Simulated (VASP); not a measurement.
# ZnGa3 (Pm-3m) in VASP: single point with r2SCAN

Aim: the single point of ZnGa3 with r2SCAN.

Everything below comes from runs of VASP 6.6.1. Logs are shortened: lines on timing, memory, paths and dates and some standing lists are left out, and cuts for length are marked.

## 1. The cell of the first run

It takes space group Pm-3m (No. 221, cubic). Conventional cell: a = 4.069 Å, b = 4.069 Å, c = 4.069 Å, α = 90.00°, β = 90.00°, γ = 90.00°. Within 3.8 Å of Zn (site symmetry m-3m) lie 12 Ga at 2.88 Å. Within 3.8 Å of Ga (site symmetry 4/mmm) lie 4 Zn at 2.88 Å and 8 Ga at 2.88 Å.

## 2. Single point, r2SCAN

POSCAR

```
ZnGa3
1.0
    4.0693945595      0.0000000000      0.0000000000
    0.0000000000      4.0693945595      0.0000000000
    0.0000000000      0.0000000000      4.0693945595
Zn Ga
1 3
Direct
    0.0000000000      0.0000000000      0.0000000000
    0.0000000000      0.5000000000      0.5000000000
    0.5000000000      0.0000000000      0.5000000000
    0.5000000000      0.5000000000      0.0000000000
```

INCAR.step1

```
SYSTEM = ZnGa3
PREC = Accurate
ENCUT = 520
ISMEAR = 0
SIGMA = 0.1
LREAL = .False.
LASPH = .True.
NELM = 80
NBANDS = 34
GGA = PE
ALGO = Normal
EDIFF = 1E-4
LWAVE = .True.
LCHARG = .False.
```

INCAR.step2

```
SYSTEM = ZnGa3
PREC = Accurate
ENCUT = 520
EDIFF = 1E-6
ISMEAR = 0
SIGMA = 0.1
LREAL = .False.
LASPH = .True.
NELM = 80
ALGO = Normal
ISIF = 2
LWAVE = .False.
LCHARG = .False.
METAGGA = R2SCAN
LMIXTAU = .True.
NBANDS = 34
ISTART = 1
```

KPOINTS

```
Automatic mesh
0
Gamma
  12 12 12
  0 0 0
```

Potentials or basis: VASP PAW PBE potentials, release 64 (Zn, Ga_d).

Launch:

```
> cat potpaw_PBE.64/Zn/POTCAR potpaw_PBE.64/Ga_d/POTCAR > POTCAR
> cp INCAR.step1 INCAR
> mpirun -np 1 vasp_std > vasp.out
> cp INCAR.step2 INCAR
> mpirun -np 1 vasp_std > vasp.out
```

OUTCAR:

```text
SYSTEM = ZnGa3
   PREC = Accurate
   ENCUT = 520
   EDIFF = 1E-6
   ISMEAR = 0
   LREAL = .False.
   LASPH = .True.
   NELM = 80
   ISIF = 2
   METAGGA = R2SCAN
   ISTART = 1

 ion  position               nearest neighbor table
   1  0.000  0.000  0.000-   2 2.88   3 2.88   4 2.88   2 2.88   3 2.88   2 2.88   4 2.88   2 2.88
                             3 2.88   4 2.88   3 2.88   4 2.88
   2  0.000  0.500  0.500-   1 2.88   3 2.88   4 2.88   1 2.88   4 2.88   1 2.88   3 2.88   1 2.88
                             3 2.88   4 2.88   4 2.88   3 2.88
   3  0.500  0.000  0.500-   1 2.88   2 2.88   4 2.88   1 2.88   4 2.88   2 2.88   4 2.88   4 2.88
                             1 2.88   2 2.88   1 2.88   2 2.88
   4  0.500  0.500  0.000-   1 2.88   2 2.88   3 2.88   2 2.88   3 2.88   1 2.88   3 2.88   3 2.88
                             1 2.88   2 2.88   2 2.88   1 2.88

  LATTYP: Found a simple cubic cell.
 ALAT       =     4.0693945595

  Lattice vectors:

 A1 = (   4.0693945595,   0.0000000000,   0.0000000000)
 A2 = (   0.0000000000,   4.0693945595,   0.0000000000)
 A3 = (   0.0000000000,   0.0000000000,   4.0693945595)

Analysis of symmetry for initial positions (statically):
=====================================================================
 Subroutine PRICEL returns:
 Original cell was already a primitive cell.

 Routine SETGRP: Setting up the symmetry group for a
 simple cubic supercell.

 Subroutine GETGRP returns: Found 48 space group operations
 (whereof 48 operations were pure point group operations)
 out of a pool of 48 trial point group operations.

The static configuration has the point symmetry O_h .

Analysis of symmetry for dynamics (positions and initial velocities):
=====================================================================
 Subroutine PRICEL returns:
 Original cell was already a primitive cell.

 Routine SETGRP: Setting up the symmetry group for a
 simple cubic supercell.

 Subroutine GETGRP returns: Found 48 space group operations
 (whereof 48 operations were pure point group operations)
 out of a pool of 48 trial point group operations.

The dynamic configuration has the point symmetry O_h .

 Subroutine INISYM returns: Found 48 space group operations
 (whereof 48 operations are pure point group operations),
 and found     1 'primitive' translations

----------------------------------------------------------------------------------------

                                     Primitive cell

  volume of cell :      67.3891

  direct lattice vectors                    reciprocal lattice vectors
     4.069394560  0.000000000  0.000000000     0.245736801  0.000000000  0.000000000
     0.000000000  4.069394560  0.000000000     0.000000000  0.245736801  0.000000000
     0.000000000  0.000000000  4.069394560     0.000000000  0.000000000  0.245736801

  length of vectors
     4.069394560  4.069394560  4.069394560     0.245736801  0.245736801  0.245736801

  position of ions in fractional coordinates (direct lattice)
     0.000000000  0.000000000  0.000000000
     0.000000000  0.500000000  0.500000000
     0.500000000  0.000000000  0.500000000
     0.500000000  0.500000000  0.000000000

  ion indices of the primitive-cell ions
   primitive index   ion index
                 1           1
                 2           2
                 3           3
                 4           4

----------------------------------------------------------------------------------------

 KPOINTS: Automatic mesh

Automatic generation of k-mesh.
 Grid dimensions read from file:
 generate k-points for:   12   12   12

 Generating k-lattice:

  Cartesian coordinates                     Fractional coordinates (reciprocal lattice)
     0.020478067  0.000000000  0.000000000     0.083333333  0.000000000  0.000000000
     0.000000000  0.020478067  0.000000000     0.000000000  0.083333333  0.000000000
     0.000000000  0.000000000  0.020478067     0.000000000  0.000000000  0.083333333

  Length of vectors
     0.020478067  0.020478067  0.020478067

  Shift w.r.t. Gamma in fractional coordinates (k-lattice)
     0.000000000  0.000000000  0.000000000

 Subroutine IBZKPT returns following result:
 ===========================================

 Found     84 irreducible k-points:

 Following reciprocal coordinates:
            Coordinates               Weight
  0.000000  0.000000  0.000000      1.000000
  0.083333  0.000000  0.000000      6.000000
  0.166667  0.000000  0.000000      6.000000
  0.250000  0.000000  0.000000      6.000000
  0.333333  0.000000  0.000000      6.000000
  0.416667  0.000000  0.000000      6.000000
[... 16 lines left out ...]
  0.333333  0.333333  0.000000     12.000000
  0.416667  0.333333  0.000000     24.000000
 [... further k-points ...]
   k-points           NKPTS =     84   k-points in BZ     NKDIM =     84   number of bands    NBANDS=     34
   number of dos      NEDOS =    301   number of ions     NIONS =      4
   total plane-waves  NPLWV =  27000
   dimension x,y,z NGX =    30 NGY =   30 NGZ =   30
   dimension x,y,z NGXF=    60 NGYF=   60 NGZF=   60
   ions per type =               1   3
   NGX,Y,Z   is equivalent  to a cutoff of  12.26, 12.26, 12.26 a.u.
   NGXF,Y,Z  is equivalent  to a cutoff of  24.51, 24.51, 24.51 a.u.
 SYSTEM =  ZnGa3
   PREC   = accura    normal or accurate (medium, high low for compatibility)
   ISTART =      1    job   : 0-new  1-cont  2-samecut
   ICHARG =      0    charge: 1-file 2-atom 10-const
   ISPIN  =      1    spin polarized calculation?
   LNONCOLLINEAR =      F non collinear calculations
   LSORBIT =      F    spin-orbit coupling
   LASPH  =      T    aspherical Exc in radial PAW
   ENCUT  =  520.0 eV  38.22 Ry    6.18 a.u.   7.57  7.57  7.57*2*pi/ulx,y,z
   NELM   =     80;   NELMIN=  2; NELMDL=  0     # of ELM steps
   EDIFF  = 0.1E-05   stopping-criterion for ELM
   LREAL  =      F    real-space projection
   EDIFFG = 0.1E-04   stopping-criterion for IOM
   NSW    =      0    number of steps for IOM
   IBRION =     -1    ionic relax: 0-MD 1-quasi-New 2-CG
   NFREE  =      0    steps in history (QN), initial steepest desc. (CG)
   ISIF   =      2    stress and relaxation
   ISYM   =      2    0-nonsym 1-usesym 2-fastsym
   POTIM  = 0.5000    time-step for ionic-motion
   TEBEG  =    0.0;   TEEND  =   0.0 temperature during run
   PSTRESS=    0.0 pullay stress
   NELECT =      51.0000    total number of electrons
   NUPDOWN=      -1.0000    fix difference up-down
   EMIN   =  10.00;   EMAX   =-10.00  energy-range for DOS
   EFERMI =   0.00;   METHOD = LEGACY
   ISMEAR =     0;   SIGMA  =   0.10  broadening in eV -4-tet -1-fermi 0-gaus
   EFERMI_NEDOS =   21; number of points for ismear=-14 and -15
   IALGO  =     38    algorithm
   IMIX   =      4    mixing-type and parameters
     AMIX     =   0.40;   BMIX     =  1.00
     AMIX_MAG =   1.60;   BMIX_MAG =  1.00
  volume/ion in A,a.u.               =      16.85       113.69
  Fermi-wavevector in a.u.,A,eV,Ry     =   1.491884  2.819252 30.282735  2.225718
  Thomas-Fermi vector in A             =   2.604482
   LORBIT       =      0    0 simple, 1 ext, 2 COOP (PROOUT), +10 PAW based schemes
   METAGGA = R2SCAN    functional components
   LHFCALC =     F    Hartree Fock is set to
   AEXX    =    0.0000 exact exchange contribution
   IVDW    =     0    specifies the selected vdW correction
   LEPSILON=     F    determine dielectric tensor
   LRPA    =     F    only Hartree local field effects (RPA)
 non-spin polarized calculation
 Gauss-broadening in eV      SIGMA  =   0.10
  energy-cutoff  :      520.00
  volume of cell :       67.39
 maximum number of plane-waves:      1856
   NGX = 15   NGY = 15   NGZ = 15

 number of electron      51.0000085 magnetization

 Free energy of the ion-electron system (eV)
  ---------------------------------------------------
  ext. energy  EPLUGINS =         0.00000000
  ---------------------------------------------------
  free energy    TOTEN  =       -42.71116930 eV

  energy without entropy =      -42.70373335  energy(sigma->0) =      -42.70745133

 E-fermi :   5.5897     XC(G=0): -12.6458

 val. band max:        5.5841735675   @ k =   0.5000   0.3333   0.3333
 cond. band min:       5.6020427430   @ k =   0.3333   0.2500   0.1667
 fundamental gap:      0.0178691754
 Fermi energy:         5.5896866667

 k-point     1 :       0.0000    0.0000    0.0000
  band No.  band energies     occupation
      1     -10.2153      2.00000
      2     -10.1946      2.00000
      3     -10.1946      2.00000
      4     -10.1946      2.00000
      5     -10.0681      2.00000
      6     -10.0681      2.00000
[... 26 lines left out ...]
     33      12.2062      0.00000
     34      15.1658      0.00000

 k-point     2 :       0.0833    0.0000    0.0000
  band No.  band energies     occupation
      1     -10.2088      2.00000
      2     -10.1927      2.00000
      3     -10.1878      2.00000
      4     -10.1878      2.00000
      5     -10.0664      2.00000
      6     -10.0624      2.00000
[... 26 lines left out ...]
     33      12.0177      0.00000
     34      15.2189      0.00000

 k-point     3 :       0.1667    0.0000    0.0000
  band No.  band energies     occupation
      1     -10.1902      2.00000
      2     -10.1874      2.00000
      3     -10.1679      2.00000
      4     -10.1679      2.00000
      5     -10.0617      2.00000
      6     -10.0462      2.00000
[... 26 lines left out ...]
     33      12.1035      0.00000
     34      15.3785      0.00000

 k-point     4 :       0.2500    0.0000    0.0000
  band No.  band energies     occupation
      1     -10.1799      2.00000
      2     -10.1623      2.00000
      3     -10.1357      2.00000
      4     -10.1357      2.00000
      5     -10.0547      2.00000
      6     -10.0214      2.00000
[... 26 lines left out ...]
     33      12.4502      0.00000
     34      15.6439      0.00000

 k-point     5 :       0.3333    0.0000    0.0000
  band No.  band energies     occupation
      1     -10.1720      2.00000
      2     -10.1305      2.00000
      3     -10.0935      2.00000
      4     -10.0935      2.00000
      5     -10.0454      2.00000
      6      -9.9921      2.00000
[... 621 lines left out ...]
 k-point    22 :       0.5000    0.2500    0.0000
  band No.  band energies     occupation
      1     -10.1151      2.00000
      2     -10.0710      2.00000
      3     -10.0470      2.00000
      4     -10.0159      2.00000
      5     -10.0031      2.00000
      6      -9.9548      2.00000
[... 26 lines left out ...]
     33      11.9082      0.00000
     34      12.1134      0.00000

 k-point    23 :       0.3333    0.3333    0.0000
  band No.  band energies     occupation
      1     -10.1057      2.00000
      2     -10.1038      2.00000
      3     -10.0436      2.00000
      4     -10.0309      2.00000
      5     -10.0233      2.00000
      6      -9.9909      2.00000
[... 26 lines left out ...]
     33      12.3273      0.00000
     34      12.9921      0.00000

 k-point    24 :       0.4167    0.3333    0.0000
  band No.  band energies     occupation
      1     -10.0891      2.00000
      2     -10.0863      2.00000
      3     -10.0397      2.00000
      4     -10.0176      2.00000
      5     -10.0022      2.00000
      6      -9.9919      2.00000
[... 26 lines left out ...]
     33      12.8786      0.00000
     34      14.1467      0.00000

 [... further k-points ...]

------------------------ aborting loop because EDIFF is reached ----------------------------------------

  FORCE on cell =-STRESS in cart. coord.  units (eV):
  Direction    XX          YY          ZZ          XY          YZ          ZX
  --------------------------------------------------------------------------------------
  -------------------------------------------------------------------------------------
  Total        0.0399567      0.0399567      0.0399567      0.0000000      0.0000000     -0.0000000
  in kB        0.9499722      0.9499722      0.9499722      0.0000000      0.0000000     -0.0000000
  external PRESSURE =       0.9499722 kB  Pullay stress =       0.0000000 kB

 VOLUME and BASIS-vectors are now :
 -----------------------------------------------------------------------------
  energy-cutoff  :      520.00
  volume of cell :       67.39
      direct lattice vectors                 reciprocal lattice vectors
     4.069394560  0.000000000  0.000000000     0.245736801  0.000000000  0.000000000
     0.000000000  4.069394560  0.000000000     0.000000000  0.245736801  0.000000000
     0.000000000  0.000000000  4.069394560     0.000000000  0.000000000  0.245736801

 POSITION                                       TOTAL-FORCE (eV/Angst)
 -----------------------------------------------------------------------------------
      0.00000      0.00000      0.00000         0.000000      0.000000      0.000000
      0.00000      2.03470      2.03470         0.000000      0.000000      0.000000
      2.03470      0.00000      2.03470         0.000000      0.000000      0.000000
      2.03470      2.03470      0.00000         0.000000      0.000000      0.000000
 -----------------------------------------------------------------------------------
    total drift:                                0.000000      0.000000     -0.000000

  FREE ENERGIE OF THE ION-ELECTRON SYSTEM (eV)
  ---------------------------------------------------
  free  energy   TOTEN  =       -42.7111693043 eV

  energy  without entropy=      -42.7037333534  energy(sigma->0) =      -42.70745133
```

Run time: 7.6 min. Hardware: 1 thread of Intel Xeon Platinum 8259CL at 2.50GHz (Skylake/Cascade Lake), shared host; peak memory 0.29 GiB.

Results:

* Free energy: -42.7112 eV
* Pressure: 0.1 GPa
* Band gap on the k mesh: zero (an odd number of electrons rules out a gap without spin polarisation)

Caveat: the PAW data sets were made with another functional, which shifts forces and pressure a little.
